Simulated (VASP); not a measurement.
A run of VASP 6.6.1:

INCAR

```
PREC = Accurate
ENCUT = 520
EDIFF = 1E-7
ISMEAR = 0
SIGMA = 0.05
LREAL = False
LASPH = True
NELM = 100
ALGO = Fast
ISIF = 2
LWAVE = False
LCHARG = True
LDIPOL = True
IDIPOL = 3
DIPOL = 0.5 0.5 0.500
GGA = PE
LELF = True
LVHAR = True
LVACPOTAV = True
```

File KPOINTS:

```
regular mesh
0
Gamma
  9 9 1
```

POSCAR

```
Hf2CN
1.0
    3.2353550503      0.0000000000      0.0000000000
   -1.6176775252      2.8018996639      0.0000000000
    0.0000000000      0.0000000000     29.5059208222
N Hf C
3 6 3
Direct
    0.3333333333      0.6666666667      0.2541862715
    0.0000000000      0.0000000000      0.4332246059
    0.6666666667      0.3333333333      0.6122629404
    0.0000000000      0.0000000000      0.2996738178
    0.3333333333      0.6666666667      0.3877370596
    0.6666666667      0.3333333333      0.4787121523
    0.0000000000      0.0000000000      0.5667753941
    0.3333333333      0.6666666667      0.6577504867
    0.6666666667      0.3333333333      0.7458137285
    0.6666666667      0.3333333333      0.3437054387
    0.3333333333      0.6666666667      0.5227437732
    0.0000000000      0.0000000000      0.7017821076
```

Potentials or basis: VASP PAW PBE potentials, release 64 (N, Hf_pv, C).

The run is started by

```bash
$ cat potpaw_PBE.64/N/POTCAR potpaw_PBE.64/Hf_pv/POTCAR potpaw_PBE.64/C/POTCAR > POTCAR
$ mpirun -np 1 vasp_std > vasp.out
```

Hardware: 1 thread of Intel(R) Xeon(R) Platinum 8488C (Sapphire Rapids), on a shared host.

Question: Estimate the wall time of this run.

Answer: Run time: 17 min on 1 thread of Intel(R) Xeon(R) Platinum 8488C (Sapphire Rapids), with other jobs on the host, peak memory 0.45 GiB. Counts: scf iterations 100, k points 12.
